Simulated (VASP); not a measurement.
# Li3Sb (Fm-3m) in VASP: notebook

One crystal, Li3Sb, is run at these levels: PBEsol; tasks: single point, relaxation of cell and atoms.

All numbers are computed with VASP 6.6.1; they aren't measurements. Logs are shortened: lines on timing, memory, paths and dates and some standing lists are left out, and cuts for length are marked.

### 1 Starting point

It takes space group Fm-3m (No. 225, cubic). Conventional cell: a = 6.488 Å, b = 6.488 Å, c = 6.488 Å, α = 90.00°, β = 90.00°, γ = 90.00°. Li (site symmetry m-3m) has 8 Li at 2.81 Å as nearest neighbours. Li (site symmetry -43m) is surrounded by 4 Li at 2.81 Å and 4 Sb at 2.81 Å. Sb (site symmetry m-3m) is surrounded by 8 Li at 2.81 Å.

### 2 Single point, PBEsol

INCAR reads:

```
SYSTEM = Li3Sb
PREC = Accurate ; ENCUT = 520
EDIFF = 1E-6 ; ISMEAR = 0
SIGMA = 0.02 ; LREAL = .FALSE.
LASPH = .TRUE. ; NELM = 100
ALGO = Normal ; ISIF = 2
LWAVE = .FALSE. ; LCHARG = .FALSE.
GGA = PS ; NBANDS = 15
```

KPOINTS reads:

```
Automatic mesh
0
G
  8 8 8
  0 0 0
```

POSCAR reads:

```
Li3Sb
1.0
    0.0000000000      3.2441383776      3.2441383776
    3.2441383776      0.0000000000      3.2441383776
    3.2441383776      3.2441383776      0.0000000000
Li Sb
3 1
Direct
    0.5000000000      0.5000000000      0.5000000000
    0.2500000000      0.2500000000      0.2500000000
    0.7500000000      0.7500000000      0.7500000000
    0.0000000000      0.0000000000      0.0000000000
```

Potentials or basis: VASP PAW PBE potentials, release 64 (Li_sv, Sb).

Launch:

```
$ cat potpaw_PBE.64/Li_sv/POTCAR potpaw_PBE.64/Sb/POTCAR > POTCAR
$ mpirun -np 1 vasp_std > vasp.out
```

OUTCAR:

```text
SYSTEM = Li3Sb
   PREC = Accurate
   ENCUT = 520
   EDIFF = 1E-6
   ISMEAR = 0
   LREAL = .FALSE.
   LASPH = .TRUE.
   NELM = 100
   ISIF = 2
   GGA = PS

 ion  position               nearest neighbor table
   1  0.500  0.500  0.500-
   2  0.250  0.250  0.250-   4 2.81   4 2.81   4 2.81   4 2.81
   3  0.750  0.750  0.750-   4 2.81   4 2.81   4 2.81   4 2.81
   4  0.000  0.000  0.000-   3 2.81   3 2.81   3 2.81   2 2.81   2 2.81   2 2.81   3 2.81   2 2.81

  LATTYP: Found a face centered cubic cell.
 ALAT       =     6.4882767552

  Lattice vectors:

 A1 = (   0.0000000000,   3.2441383776,   3.2441383776)
 A2 = (   3.2441383776,   0.0000000000,   3.2441383776)
 A3 = (   3.2441383776,   3.2441383776,   0.0000000000)

Analysis of symmetry for initial positions (statically):
=====================================================================
 Subroutine PRICEL returns:
 Original cell was already a primitive cell.

 Routine SETGRP: Setting up the symmetry group for a
 face centered cubic supercell.

 Subroutine GETGRP returns: Found 48 space group operations
 (whereof 48 operations were pure point group operations)
 out of a pool of 48 trial point group operations.

The static configuration has the point symmetry O_h .

Analysis of symmetry for dynamics (positions and initial velocities):
=====================================================================
 Subroutine PRICEL returns:
 Original cell was already a primitive cell.

 Routine SETGRP: Setting up the symmetry group for a
 face centered cubic supercell.

 Subroutine GETGRP returns: Found 48 space group operations
 (whereof 48 operations were pure point group operations)
 out of a pool of 48 trial point group operations.

The dynamic configuration has the point symmetry O_h .

 Subroutine INISYM returns: Found 48 space group operations
 (whereof 48 operations are pure point group operations),
 and found     1 'primitive' translations

----------------------------------------------------------------------------------------

                                     Primitive cell

  volume of cell :      68.2854

  direct lattice vectors                    reciprocal lattice vectors
     0.000000000  3.244138378  3.244138378    -0.154124128  0.154124128  0.154124128
     3.244138378  0.000000000  3.244138378     0.154124128 -0.154124128  0.154124128
     3.244138378  3.244138378  0.000000000     0.154124128  0.154124128 -0.154124128

  length of vectors
     4.587904492  4.587904492  4.587904492     0.266950821  0.266950821  0.266950821

  position of ions in fractional coordinates (direct lattice)
     0.500000000  0.500000000  0.500000000
     0.250000000  0.250000000  0.250000000
     0.750000000  0.750000000  0.750000000
     0.000000000  0.000000000  0.000000000

  ion indices of the primitive-cell ions
   primitive index   ion index
                 1           1
                 2           2
                 3           3
                 4           4

----------------------------------------------------------------------------------------

 KPOINTS: Automatic mesh

Automatic generation of k-mesh.
 Grid dimensions read from file:
 generate k-points for:    8    8    8

 Generating k-lattice:

  Cartesian coordinates                     Fractional coordinates (reciprocal lattice)
    -0.019265516  0.019265516  0.019265516     0.125000000  0.000000000  0.000000000
     0.019265516 -0.019265516  0.019265516     0.000000000  0.125000000  0.000000000
     0.019265516  0.019265516 -0.019265516     0.000000000  0.000000000  0.125000000

  Length of vectors
     0.033368853  0.033368853  0.033368853

  Shift w.r.t. Gamma in fractional coordinates (k-lattice)
     0.000000000  0.000000000  0.000000000

 Subroutine IBZKPT returns following result:
 ===========================================

 Found     29 irreducible k-points:

 Following reciprocal coordinates:
            Coordinates               Weight
  0.000000  0.000000  0.000000      1.000000
  0.125000  0.000000  0.000000      8.000000
  0.250000  0.000000  0.000000      8.000000
  0.375000  0.000000  0.000000      8.000000
  0.500000  0.000000  0.000000      4.000000
  0.125000  0.125000  0.000000      6.000000
[... 16 lines left out ...]
  0.500000  0.250000  0.125000     48.000000
 -0.375000  0.250000  0.125000     24.000000
 [... further k-points ...]
   k-points           NKPTS =     29   k-points in BZ     NKDIM =     29   number of bands    NBANDS=     15
   number of dos      NEDOS =    301   number of ions     NIONS =      4
   total plane-waves  NPLWV =  46656
   dimension x,y,z NGX =    36 NGY =   36 NGZ =   36
   dimension x,y,z NGXF=    72 NGYF=   72 NGZF=   72
   ions per type =               3   1
   NGX,Y,Z   is equivalent  to a cutoff of  13.04, 13.04, 13.04 a.u.
   NGXF,Y,Z  is equivalent  to a cutoff of  26.09, 26.09, 26.09 a.u.
 SYSTEM =  Li3Sb
   PREC   = accura    normal or accurate (medium, high low for compatibility)
   ISTART =      0    job   : 0-new  1-cont  2-samecut
   ICHARG =      2    charge: 1-file 2-atom 10-const
   ISPIN  =      1    spin polarized calculation?
   LNONCOLLINEAR =      F non collinear calculations
   LSORBIT =      F    spin-orbit coupling
   LASPH  =      T    aspherical Exc in radial PAW
   ENCUT  =  520.0 eV  38.22 Ry    6.18 a.u.   8.53  8.53  8.53*2*pi/ulx,y,z
   NELM   =    100;   NELMIN=  2; NELMDL= -5     # of ELM steps
   EDIFF  = 0.1E-05   stopping-criterion for ELM
   LREAL  =      F    real-space projection
   EDIFFG = 0.1E-04   stopping-criterion for IOM
   NSW    =      0    number of steps for IOM
   IBRION =     -1    ionic relax: 0-MD 1-quasi-New 2-CG
   NFREE  =      0    steps in history (QN), initial steepest desc. (CG)
   ISIF   =      2    stress and relaxation
   ISYM   =      2    0-nonsym 1-usesym 2-fastsym
   POTIM  = 0.5000    time-step for ionic-motion
   TEBEG  =    0.0;   TEEND  =   0.0 temperature during run
   PSTRESS=    0.0 pullay stress
   NELECT =      14.0000    total number of electrons
   NUPDOWN=      -1.0000    fix difference up-down
   EMIN   =  10.00;   EMAX   =-10.00  energy-range for DOS
   EFERMI =   0.00;   METHOD = LEGACY
   ISMEAR =     0;   SIGMA  =   0.02  broadening in eV -4-tet -1-fermi 0-gaus
   EFERMI_NEDOS =   21; number of points for ismear=-14 and -15
   IALGO  =     38    algorithm
   IMIX   =      4    mixing-type and parameters
     AMIX     =   0.40;   BMIX     =  1.00
     AMIX_MAG =   1.60;   BMIX_MAG =  1.00
  volume/ion in A,a.u.               =      17.07       115.20
  Fermi-wavevector in a.u.,A,eV,Ry     =   0.965328  1.824205 12.678694  0.931858
  Thomas-Fermi vector in A             =   2.095035
   LORBIT       =      0    0 simple, 1 ext, 2 COOP (PROOUT), +10 PAW based schemes
   GGA     = PS    functional components
   LHFCALC =     F    Hartree Fock is set to
   AEXX    =    0.0000 exact exchange contribution
   IVDW    =     0    specifies the selected vdW correction
   LEPSILON=     F    determine dielectric tensor
   LRPA    =     F    only Hartree local field effects (RPA)
 non-spin polarized calculation
 Gauss-broadening in eV      SIGMA  =   0.02
  energy-cutoff  :      520.00
  volume of cell :       68.29
 maximum number of plane-waves:      1856
 NGX is ok and might be reduce to    36
   NGX = 17   NGY = 17   NGZ = 17

 number of electron      13.9999986 magnetization

 Free energy of the ion-electron system (eV)
  ---------------------------------------------------
  ext. energy  EPLUGINS =         0.00000000
  ---------------------------------------------------
  free energy    TOTEN  =       -13.06660923 eV

  energy without entropy =      -13.06660923  energy(sigma->0) =      -13.06660923

 E-fermi :   4.2315     XC(G=0):  -8.8376

 val. band max:        4.1516277580   @ k =   0.0000   0.0000   0.0000
 cond. band min:       4.8752804609   @ k =   0.5000   0.5000   0.0000
 fundamental gap:      0.7236527029
 Fermi energy:         4.2314864358

 k-point     1 :       0.0000    0.0000    0.0000
  band No.  band energies     occupation
      1     -42.0670      2.00000
      2     -41.2183      2.00000
      3     -41.2077      2.00000
      4      -5.2568      2.00000
      5       4.1516      2.00000
      6       4.1516      2.00000
      7       4.1516      2.00000
      8       6.6149      0.00000
      9       7.1085      0.00000
     10       7.1085      0.00000
     11       7.1085      0.00000
     12       9.1735      0.00000
     13       9.1736      0.00000
     14       9.1736      0.00000
     15      11.3768      0.00000

 k-point     2 :       0.1250    0.0000    0.0000
  band No.  band energies     occupation
      1     -42.0670      2.00000
      2     -41.2179      2.00000
      3     -41.2083      2.00000
      4      -5.1734      2.00000
      5       3.1339      2.00000
      6       4.0019      2.00000
      7       4.0019      2.00000
      8       6.7608      0.00000
      9       7.3644      0.00000
     10       7.3645      0.00000
     11       8.0674      0.00000
     12       8.6584      0.00000
     13       8.6584      0.00000
     14       9.4726      0.00000
     15      12.4134      0.00000
[... 365 lines left out ...]
      3     -41.2115      2.00000
      4      -4.5267      2.00000
      5       0.8503      2.00000
      6       2.0994      2.00000
      7       2.8817      2.00000
      8       6.5930      0.00000
      9       7.1599      0.00000
     10       8.6618      0.00000
     11       9.0204      0.00000
     12      10.5454      0.00000
     13      12.0546      0.00000
     14      12.4037      0.00000
     15      13.9818      0.00000

 k-point    24 :      -0.3750    0.2500    0.1250
  band No.  band energies     occupation
      1     -42.0664      2.00000
      2     -41.2131      2.00000
      3     -41.2130      2.00000
      4      -4.4143      2.00000
      5       0.5279      2.00000
      6       2.0859      2.00000
      7       2.6552      2.00000
      8       6.6852      0.00000
      9       6.9392      0.00000
     10       8.8544      0.00000
     11      10.3113      0.00000
     12      10.3477      0.00000
     13      11.1517      0.00000
     14      13.2975      0.00000
     15      13.3271      0.00000

 [... further k-points ...]

------------------------ aborting loop because EDIFF is reached ----------------------------------------

  FORCE on cell =-STRESS in cart. coord.  units (eV):
  Direction    XX          YY          ZZ          XY          YZ          ZX
  --------------------------------------------------------------------------------------
  -------------------------------------------------------------------------------------
  Total        0.0260992      0.0260992      0.0260992      0.0000000      0.0000000     -0.0000000
  in kB        0.6123636      0.6123636      0.6123636      0.0000000      0.0000000     -0.0000000
  external PRESSURE =       0.6123636 kB  Pullay stress =       0.0000000 kB

 VOLUME and BASIS-vectors are now :
 -----------------------------------------------------------------------------
  energy-cutoff  :      520.00
  volume of cell :       68.29
      direct lattice vectors                 reciprocal lattice vectors
     0.000000000  3.244138378  3.244138378    -0.154124128  0.154124128  0.154124128
     3.244138378  0.000000000  3.244138378     0.154124128 -0.154124128  0.154124128
     3.244138378  3.244138378  0.000000000     0.154124128  0.154124128 -0.154124128

 POSITION                                       TOTAL-FORCE (eV/Angst)
 -----------------------------------------------------------------------------------
      3.24414      3.24414      3.24414        -0.000000     -0.000000      0.000000
      1.62207      1.62207      1.62207         0.000000      0.000000     -0.000000
      4.86621      4.86621      4.86621        -0.000000     -0.000000      0.000000
      0.00000      0.00000      0.00000        -0.000000     -0.000000      0.000000
 -----------------------------------------------------------------------------------
    total drift:                                0.000000      0.000000      0.000000

  FREE ENERGIE OF THE ION-ELECTRON SYSTEM (eV)
  ---------------------------------------------------
  free  energy   TOTEN  =       -13.0666092319 eV

  energy  without entropy=      -13.0666092319  energy(sigma->0) =      -13.06660923
```

It took 20 s on 1 thread of AMD EPYC 9R45 (Zen 5), shared host; peak memory 0.18 GiB.

Results:

```yaml
Free_energy: -13.0666 eV
Band_gap_on_the_k_mesh: 0.72 eV, indirect (least direct gap 2.46 eV)
```

Caveat: the cutoff is under 1.25 times the usual one of these potentials, so pressure, stress and relaxed cells hold a basis-set (Pulay) error; the PAW data sets were made with another functional, which shifts forces and pressure a little; spin-orbit coupling is left out, which moves the levels of the heavy elements.

### 3 Relaxation of cell and atoms, PBEsol

This run uses another cell than the first one, of 17.64 Å³/atom, 1.033 times its volume.

INCAR reads:

```
SYSTEM = Li3Sb
  PREC = Accurate
  ENCUT = 600
  EDIFF = 1E-6
  ISMEAR = 0
  SIGMA = 0.02
  LREAL = .False.
  LASPH = .True.
  NELM = 100
  ALGO = Normal
  ISIF = 3
  LWAVE = .False.
  LCHARG = .False.
  GGA = PS
  IBRION = 2
  NSW = 100
  EDIFFG = -0.005
```

KPOINTS reads:

```
regular mesh
0
Gamma
  8 8 8
  0 0 0
```

POSCAR reads:

```
Li3Sb
1.0
    0.0000000000      3.2795000000      3.2795000000
    3.2795000000      0.0000000000      3.2795000000
    3.2795000000      3.2795000000      0.0000000000
Li Sb
3 1
Direct
    0.5000000000      0.5000000000      0.5000000000
    0.2500000000      0.2500000000      0.2500000000
    0.7500000000      0.7500000000      0.7500000000
    0.0000000000      0.0000000000      0.0000000000
```

Potentials or basis: VASP PAW PBE potentials, release 64 (Li_sv, Sb).

Launch:

```
$ cat potpaw_PBE.64/Li_sv/POTCAR potpaw_PBE.64/Sb/POTCAR > POTCAR
$ mpirun -np 1 vasp_std > vasp.out
```

Wall time 43 s (1 thread of AMD EPYC 9R45 (Zen 5), shared host); peak memory 0.22 GiB.

The run converged. Its results:

- Free energy: -13.0702 eV
- Relaxed volume: 17.10 Å³/atom
- Relaxed cell: a = 4.590 Å, b = 4.590 Å, c = 4.590 Å, α = 60.00°, β = 60.00°, γ = 60.00°
- Space group after relaxing (to 0.05 Å): Fm-3m (No. 225)
- Energy gained by relaxing: 1.8 meV/atom
- Ionic steps: 3
- Pressure after relaxing: 0.0 GPa
- Band gap on the k mesh: 0.72 eV, indirect (least direct gap 2.45 eV)

The path:
```csv
step,energy change (eV),largest force (eV/Å),pressure (GPa),volume (Å³)
1,0.0000,0.0000,-1.03,70.54
2,-0.0056,0.0000,-0.52,69.39
3,-0.0074,0.0000,-0.04,68.38
```

Final structure:
```cif
data_structure
_symmetry_space_group_name_H-M 'P 1'
_symmetry_Int_Tables_number 1
_cell_length_a 4.5901
_cell_length_b 4.5901
_cell_length_c 4.5901
_cell_angle_alpha 60.000
_cell_angle_beta 60.000
_cell_angle_gamma 60.000
_cell_volume 68.38
loop_
_atom_site_label
_atom_site_type_symbol
_atom_site_fract_x
_atom_site_fract_y
_atom_site_fract_z
_atom_site_occupancy
Li1 Li 0.50000 0.50000 0.50000 1
Li2 Li 0.25000 0.25000 0.25000 1
Li3 Li 0.75000 0.75000 0.75000 1
Sb1 Sb 0.00000 0.00000 0.00000 1
```

Levels at points of the mesh, in eV from the valence-band top:
```tsv
k point	band 5	band 6	band 7	band 8	band 9	band 10
(0.00, 0.00, 0.00)	0.00	0.00	0.00	2.45	2.96	2.96
(0.50, 0.00, 0.00)	-3.91	-0.67	-0.67	2.20	2.20	2.41
(0.50, 0.50, 0.00)	-3.43	-2.23	-2.23	0.72	3.07	7.12
```

Caveat: the cutoff is under 1.25 times the usual one of these potentials, so pressure, stress and relaxed cells hold a basis-set (Pulay) error; the PAW data sets were made with another functional, which shifts forces and pressure a little; spin-orbit coupling is left out, which moves the levels of the heavy elements. A k mesh can miss the band edges.

### 4 Single point, PBEsol

This run uses another cell than the first one, of 17.64 Å³/atom, 1.033 times its volume.

INCAR reads:

```
SYSTEM = Li3Sb
ALGO = Normal
EDIFF = 1E-7
ENCUT = 520
GGA = PS
ISIF = 2
ISMEAR = 0
LASPH = .True.
LCHARG = .False.
LREAL = .False.
LWAVE = .False.
NBANDS = 15
NELM = 100
PREC = Accurate
SIGMA = 0.1
```

KPOINTS reads:

```
k-points
0
Gamma
  6 6 6
  0 0 0
```

POSCAR is that of step 3.

Launch:

```
$ cat potpaw_PBE.64/Li_sv/POTCAR potpaw_PBE.64/Sb/POTCAR > POTCAR
$ mpirun -np 1 vasp_std > vasp.out
```

Run time: 14 s. Hardware: 1 thread of AMD EPYC 9R45 (Zen 5), shared host; peak memory 0.17 GiB.

It converged, with:

- Free energy: -13.0562 eV
- Band gap on the k mesh: 0.71 eV, indirect (least direct gap 2.26 eV)

Levels at points of the mesh, in eV from the valence-band top:
```csv
k point,band 4,band 5,band 6,band 7,band 8,band 9,band 10,band 11
"(0.00, 0.00, 0.00)",-9.29,0.00,0.00,0.00,2.26,2.96,2.96,2.96
"(0.50, 0.00, 0.00)",-8.62,-3.81,-0.64,-0.64,2.21,2.21,2.31,5.84
"(0.50, 0.50, 0.00)",-8.35,-3.34,-2.15,-2.15,0.71,3.02,6.96,6.96
```

Caveat: the cutoff is under 1.25 times the usual one of these potentials, so pressure, stress and relaxed cells hold a basis-set (Pulay) error; the PAW data sets were made with another functional, which shifts forces and pressure a little; spin-orbit coupling is left out, which moves the levels of the heavy elements. A k mesh can miss the band edges.

### 5 Summary

```tsv
task	cell	k mesh	cutoff (eV)	smearing	gap on the mesh (eV)
single point	Fm-3m, 17.07 Å³/atom	8 × 8 × 8	520	gaussian 0.02 eV	0.72
relaxation of cell and atoms	relaxed	8 × 8 × 8	600	gaussian 0.02 eV	0.72
single point	Fm-3m, 17.64 Å³/atom	6 × 6 × 6	520	gaussian 0.1 eV	0.71
```

Alike in all rows: level PBEsol; potentials or basis VASP PAW PBE potentials, release 64 (Li_sv, Sb); no spin polarisation.

Caveats: the cutoff is under 1.25 times the usual one of these potentials, so pressure, stress and relaxed cells hold a basis-set (Pulay) error; the PAW data sets were made with another functional, which shifts forces and pressure a little; spin-orbit coupling is left out, which moves the levels of the heavy elements.

Absolute energies hang on the potentials; compare differences alone.
